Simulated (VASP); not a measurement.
# Sn4Pd (Ccce) in VASP: single point with PBEsol

Aim: the single point of Sn4Pd with PBEsol.

Program: VASP 6.6.1. These are calculated values, not measurements. Logs are shortened: lines on timing, memory, paths and dates and some standing lists are left out, and cuts for length are marked.

## Step 1: The cell of the first run

The structure is orthorhombic, space group Ccce (No. 68). Conventional cell: a = 6.568 Å, b = 11.670 Å, c = 6.514 Å, α = 90.00°, β = 90.00°, γ = 90.00°. Within 3.8 Å of Sn (site symmetry 1) lie 2 Pd at 2.84 to 2.85 Å and 10 Sn at 3.07 to 3.78 Å. Within 3.7 Å of Pd (site symmetry 222) lie 8 Sn at 2.84 to 2.85 Å.

## Step 2: Single point, PBEsol

Input file INCAR:

```
SYSTEM = Sn4Pd
ALGO = Normal ; EDIFF = 1E-6
ENCUT = 520 ; GGA = PS
ISIF = 2 ; ISMEAR = 1
LASPH = .True. ; LCHARG = .False.
LREAL = .False. ; LWAVE = .False.
NBANDS = 77 ; NELM = 60
PREC = Accurate ; SIGMA = 0.05
```

Input file KPOINTS:

```
k-points
0
Gamma
  5 5 4
  0 0 0
```

Input file POSCAR:

```
Sn4Pd
1.0
    3.2840199591     -5.8348363376      0.0000000000
    3.2840199591      5.8348363376      0.0000000000
    0.0000000000      0.0000000000      6.5138984773
Sn Pd
8 2
Direct
    0.9579200000      0.7045400000      0.8301000000
    0.0420800000      0.2954600000      0.8301000000
    0.7045400000      0.9579200000      0.1699000000
    0.2954600000      0.0420800000      0.1699000000
    0.5420800000      0.7954600000      0.6699000000
    0.4579200000      0.2045400000      0.6699000000
    0.7954600000      0.5420800000      0.3301000000
    0.2045400000      0.4579200000      0.3301000000
    0.5000000000      0.5000000000      0.0000000000
    0.0000000000      0.0000000000      0.5000000000
```

Potentials or basis: VASP PAW PBE potentials, release 64 (Sn_d, Pd).

Command:

```console
$ cat potpaw_PBE.64/Sn_d/POTCAR potpaw_PBE.64/Pd/POTCAR > POTCAR
$ mpirun -np 1 vasp_std > vasp.out
```

OUTCAR:

```text
SYSTEM = Sn4Pd
   EDIFF = 1E-6
   ENCUT = 520
   GGA = PS
   ISIF = 2
   ISMEAR = 1
   LASPH = .True.
   LREAL = .False.
   NELM = 60
   PREC = Accurate

 ion  position               nearest neighbor table
   1  0.958  0.705  0.830-  10 2.84   9 2.85   2 3.07   4 3.13   5 3.31   7 3.43   7 3.43   6 3.45
                             6 3.45   3 3.69   2 3.70
   2  0.042  0.295  0.830-  10 2.84   9 2.85   1 3.07   3 3.13   6 3.31   8 3.43   8 3.43   5 3.45
                             5 3.45   4 3.69   1 3.70
   3  0.705  0.958  0.170-  10 2.84   9 2.85   4 3.07   2 3.13   7 3.31   5 3.43   5 3.43   8 3.45
                             8 3.45   1 3.69   4 3.70
   4  0.295  0.042  0.170-  10 2.84   9 2.85   3 3.07   1 3.13   8 3.31   6 3.43   6 3.43   7 3.45
                             7 3.45   2 3.69   3 3.70
   5  0.542  0.795  0.670-   9 2.84  10 2.85   6 3.07   8 3.13   1 3.31   3 3.43   3 3.43   2 3.45
                             2 3.45   7 3.69   6 3.70
   6  0.458  0.205  0.670-   9 2.84  10 2.85   5 3.07   7 3.13   2 3.31   4 3.43   4 3.43   1 3.45
                             1 3.45   8 3.69   5 3.70
   7  0.795  0.542  0.330-   9 2.84  10 2.85   8 3.07   6 3.13   3 3.31   1 3.43   1 3.43   4 3.45
                             4 3.45   5 3.69   8 3.70
   8  0.205  0.458  0.330-   9 2.84  10 2.85   7 3.07   5 3.13   4 3.31   2 3.43   2 3.43   3 3.45
                             3 3.45   6 3.69   7 3.70
   9  0.500  0.500  0.000-   5 2.84   6 2.84   7 2.84   8 2.84   1 2.85   2 2.85   3 2.85   4 2.85

  10  0.000  0.000  0.500-   1 2.84   2 2.84   3 2.84   4 2.84   5 2.85   6 2.85   7 2.85   8 2.85

  LATTYP: Found a base centered orthorhombic cell.
 ALAT       =     6.5680399182
 B/A-ratio  =     1.7767359548
 C/A-ratio  =     0.9917568344

  Lattice vectors:

 A1 = (   3.2840199591,  -5.8348363376,   0.0000000000)
 A2 = (   3.2840199591,   5.8348363376,   0.0000000000)
 A3 = (   0.0000000000,   0.0000000000,   6.5138984773)

Analysis of symmetry for initial positions (statically):
=====================================================================
 Subroutine PRICEL returns:
 Original cell was already a primitive cell.

 Routine SETGRP: Setting up the symmetry group for a
 base centered orthorhombic supercell.

 Subroutine GETGRP returns: Found  8 space group operations
 (whereof  4 operations were pure point group operations)
 out of a pool of  8 trial point group operations.

The static configuration has the point symmetry D_2 .
 The point group associated with its full space group is D_2h.

Analysis of symmetry for dynamics (positions and initial velocities):
=====================================================================
 Subroutine PRICEL returns:
 Original cell was already a primitive cell.
[... 133 lines left out ...]
   POTIM  = 0.5000    time-step for ionic-motion
   TEBEG  =    0.0;   TEEND  =   0.0 temperature during run
   PSTRESS=    0.0 pullay stress
   NELECT =     132.0000    total number of electrons
   NUPDOWN=      -1.0000    fix difference up-down
   EMIN   =  10.00;   EMAX   =-10.00  energy-range for DOS
   EFERMI =   0.00;   METHOD = LEGACY
   ISMEAR =     1;   SIGMA  =   0.05  broadening in eV -4-tet -1-fermi 0-gaus
   EFERMI_NEDOS =   21; number of points for ismear=-14 and -15
   IALGO  =     38    algorithm
   IMIX   =      4    mixing-type and parameters
     AMIX     =   0.40;   BMIX     =  1.00
     AMIX_MAG =   1.60;   BMIX_MAG =  1.00
  volume/ion in A,a.u.               =      24.96       168.46
  Fermi-wavevector in a.u.,A,eV,Ry     =   1.323826  2.501669 23.844427  1.752516
  Thomas-Fermi vector in A             =   2.453406
   LORBIT       =      0    0 simple, 1 ext, 2 COOP (PROOUT), +10 PAW based schemes
   GGA     = PS    functional components
   LHFCALC =     F    Hartree Fock is set to
   AEXX    =    0.0000 exact exchange contribution
   IVDW    =     0    specifies the selected vdW correction
   LEPSILON=     F    determine dielectric tensor
   LRPA    =     F    only Hartree local field effects (RPA)
 non-spin polarized calculation
 Methfessel and Paxton  Order N= 1 SIGMA  =   0.05
  energy-cutoff  :      520.00
  volume of cell :      249.63
 maximum number of plane-waves:      6746
 NGX is ok and might be reduce to    50
   NGX = 25   NGY = 25   NGZ = 25

 number of electron     132.0000003 magnetization

 Free energy of the ion-electron system (eV)
  ---------------------------------------------------
  ext. energy  EPLUGINS =         0.00000000
  ---------------------------------------------------
  free energy    TOTEN  =       -48.52180320 eV

  energy without entropy =      -48.52130371  energy(sigma->0) =      -48.52163670

 E-fermi :   7.8842     XC(G=0): -10.7392

 val. band max:        7.8840656557   @ k =  -0.4000   0.4000   0.2500
 cond. band min:       7.8888850289   @ k =   0.2000   0.2000   0.0000
 fundamental gap:      0.0048193733
 Fermi energy:         7.8842027727

 k-point     1 :       0.0000    0.0000    0.0000
  band No.  band energies     occupation
      1     -13.4608      2.00000
      2     -13.4565      2.00000
      3     -13.4392      2.00000
      4     -13.4164      2.00000
      5     -13.4043      2.00000
      6     -13.4013      2.00000
[... 1909 lines left out ...]
     76      11.6109      0.00000
     77      11.9696      0.00000

 [... further k-points ...]
[... 5 lines left out ...]
  --------------------------------------------------------------------------------------
  -------------------------------------------------------------------------------------
  Total       -7.0992208     -5.8275448     -6.0831274      0.0000000      0.0000000      0.0000000
  in kB      -45.5633680    -37.4016493    -39.0419990      0.0000000      0.0000000      0.0000000
  external PRESSURE =     -40.6690054 kB  Pullay stress =       0.0000000 kB

 VOLUME and BASIS-vectors are now :
 -----------------------------------------------------------------------------
  energy-cutoff  :      520.00
  volume of cell :      249.63
      direct lattice vectors                 reciprocal lattice vectors
     3.284019959 -5.834836338  0.000000000     0.152252424 -0.085692206  0.000000000
     3.284019959  5.834836338  0.000000000     0.152252424  0.085692206  0.000000000
     0.000000000  0.000000000  6.513898477     0.000000000  0.000000000  0.153517898

 POSITION                                       TOTAL-FORCE (eV/Angst)
 -----------------------------------------------------------------------------------
      5.45955     -1.47843      5.40719        -0.064829      0.227735     -0.038166
      1.10849      1.47843      5.40719         0.064829     -0.227735     -0.038166
      5.45955      1.47843      1.10671        -0.064829     -0.227735      0.038166
      1.10849     -1.47843      1.10671         0.064829      0.227735      0.038166
      4.39251      1.47843      4.36366         0.064829     -0.227735      0.038166
      2.17553     -1.47843      4.36366        -0.064829      0.227735      0.038166
      4.39251     -1.47843      2.15024         0.064829      0.227735     -0.038166
      2.17553      1.47843      2.15024        -0.064829     -0.227735     -0.038166
      3.28402      0.00000      0.00000         0.000000      0.000000     -0.000000
      0.00000      0.00000      3.25695         0.000000      0.000000     -0.000000
 -----------------------------------------------------------------------------------
    total drift:                               -0.000000     -0.000000      0.000000

  FREE ENERGIE OF THE ION-ELECTRON SYSTEM (eV)
  ---------------------------------------------------
  free  energy   TOTEN  =       -48.5218032012 eV

  energy  without entropy=      -48.5213037085  energy(sigma->0) =      -48.52163670
```

OSZICAR:

```text
N       E                     dE             d eps       ncg     rms          rms(c)
DAV:   1     0.174181105590E+04    0.17418E+04   -0.60864E+04  4396   0.269E+03
DAV:   2     0.282233939784E+03   -0.14596E+04   -0.14314E+04  4158   0.788E+02
DAV:   3    -0.214794851076E+02   -0.30371E+03   -0.29255E+03  4301   0.261E+02
DAV:   4    -0.483158933377E+02   -0.26836E+02   -0.26065E+02  4804   0.779E+01
DAV:   5    -0.492825961180E+02   -0.96670E+00   -0.96074E+00  4652   0.151E+01    0.893E+00
DAV:   6    -0.487694820319E+02    0.51311E+00   -0.29158E+00  4587   0.854E+00    0.395E+00
DAV:   7    -0.485879092764E+02    0.18157E+00   -0.79675E-01  4548   0.532E+00    0.281E+00
DAV:   8    -0.485252865437E+02    0.62623E-01   -0.28549E-01  4462   0.255E+00    0.470E-01
DAV:   9    -0.485225201508E+02    0.27664E-02   -0.38476E-02  5292   0.119E+00    0.304E-01
DAV:  10    -0.485218274306E+02    0.69272E-03   -0.68081E-03  5570   0.432E-01    0.605E-02
DAV:  11    -0.485218016376E+02    0.25793E-04   -0.44858E-04  4663   0.108E-01    0.343E-02
DAV:  12    -0.485218039380E+02   -0.23005E-05   -0.53830E-05  5084   0.297E-02    0.731E-03
DAV:  13    -0.485218032012E+02    0.73683E-06   -0.49604E-06  3508   0.151E-02
   1 F= -.48521803E+02 E0= -.48521637E+02  d E =-.499493E-03
```

stdout:

```text
POSCAR found type information on POSCAR SnPd
 POSCAR found :  2 types and      10 ions
 scaLAPACK will be used
 -----------------------------------------------------------------------------
|                                                                             |
|                                                                             |
|     You enforced a specific xc type in the INCAR file but a different       |
|     I HOPE YOU KNOW WHAT YOU ARE DOING!                                     |
|                                                                             |
 -----------------------------------------------------------------------------

 LDA part: xc-table for (Slater+PW92), standard interpolation
 POSCAR, INCAR and KPOINTS ok, starting setup
 FFT: planning ... GRIDC
 FFT: planning ... GRID_SOFT
 FFT: planning ... GRID
 WAVECAR not read
 entering main loop
```

It took 8.4 min on 1 thread of Intel Xeon Platinum 8259CL at 2.50GHz (Skylake/Cascade Lake), shared host; peak memory 0.57 GiB.

What came out:

| Property | Result |
| --- | --- |
| Free energy | -48.5218 eV |
| Pressure | -4.1 GPa |
| Largest force | 0.240 eV/Å |
| Band gap on the k mesh | zero (bands 66 and 67 overlap by 0.64 eV) |

Forces on the atoms (eV/Å):
```
Sn  -0.065  0.228 -0.038
Sn   0.065 -0.228 -0.038
Sn  -0.065 -0.228  0.038
Sn   0.065  0.228  0.038
Sn   0.065 -0.228  0.038
Sn  -0.065  0.228  0.038
Sn   0.065  0.228 -0.038
Sn  -0.065 -0.228 -0.038
Pd   0.000  0.000  0.000
Pd   0.000  0.000  0.000
```

Levels at points of the mesh, in eV from the Fermi level:
```
           k point  band 63  band 64  band 65  band 66  band 67  band 68  band 69  band 70
(0.00, 0.00, 0.00)    -1.78    -1.77    -0.74    -0.36    -0.21    -0.12     0.17     0.45
(0.00, 0.00, 0.50)    -2.23    -2.23    -0.88    -0.88     2.49     2.49     2.77     2.77
```

Caveat: the cell stands under tension; the PAW data sets were made with another functional, which shifts forces and pressure a little; spin-orbit coupling is left out, which moves the levels of the heavy elements.
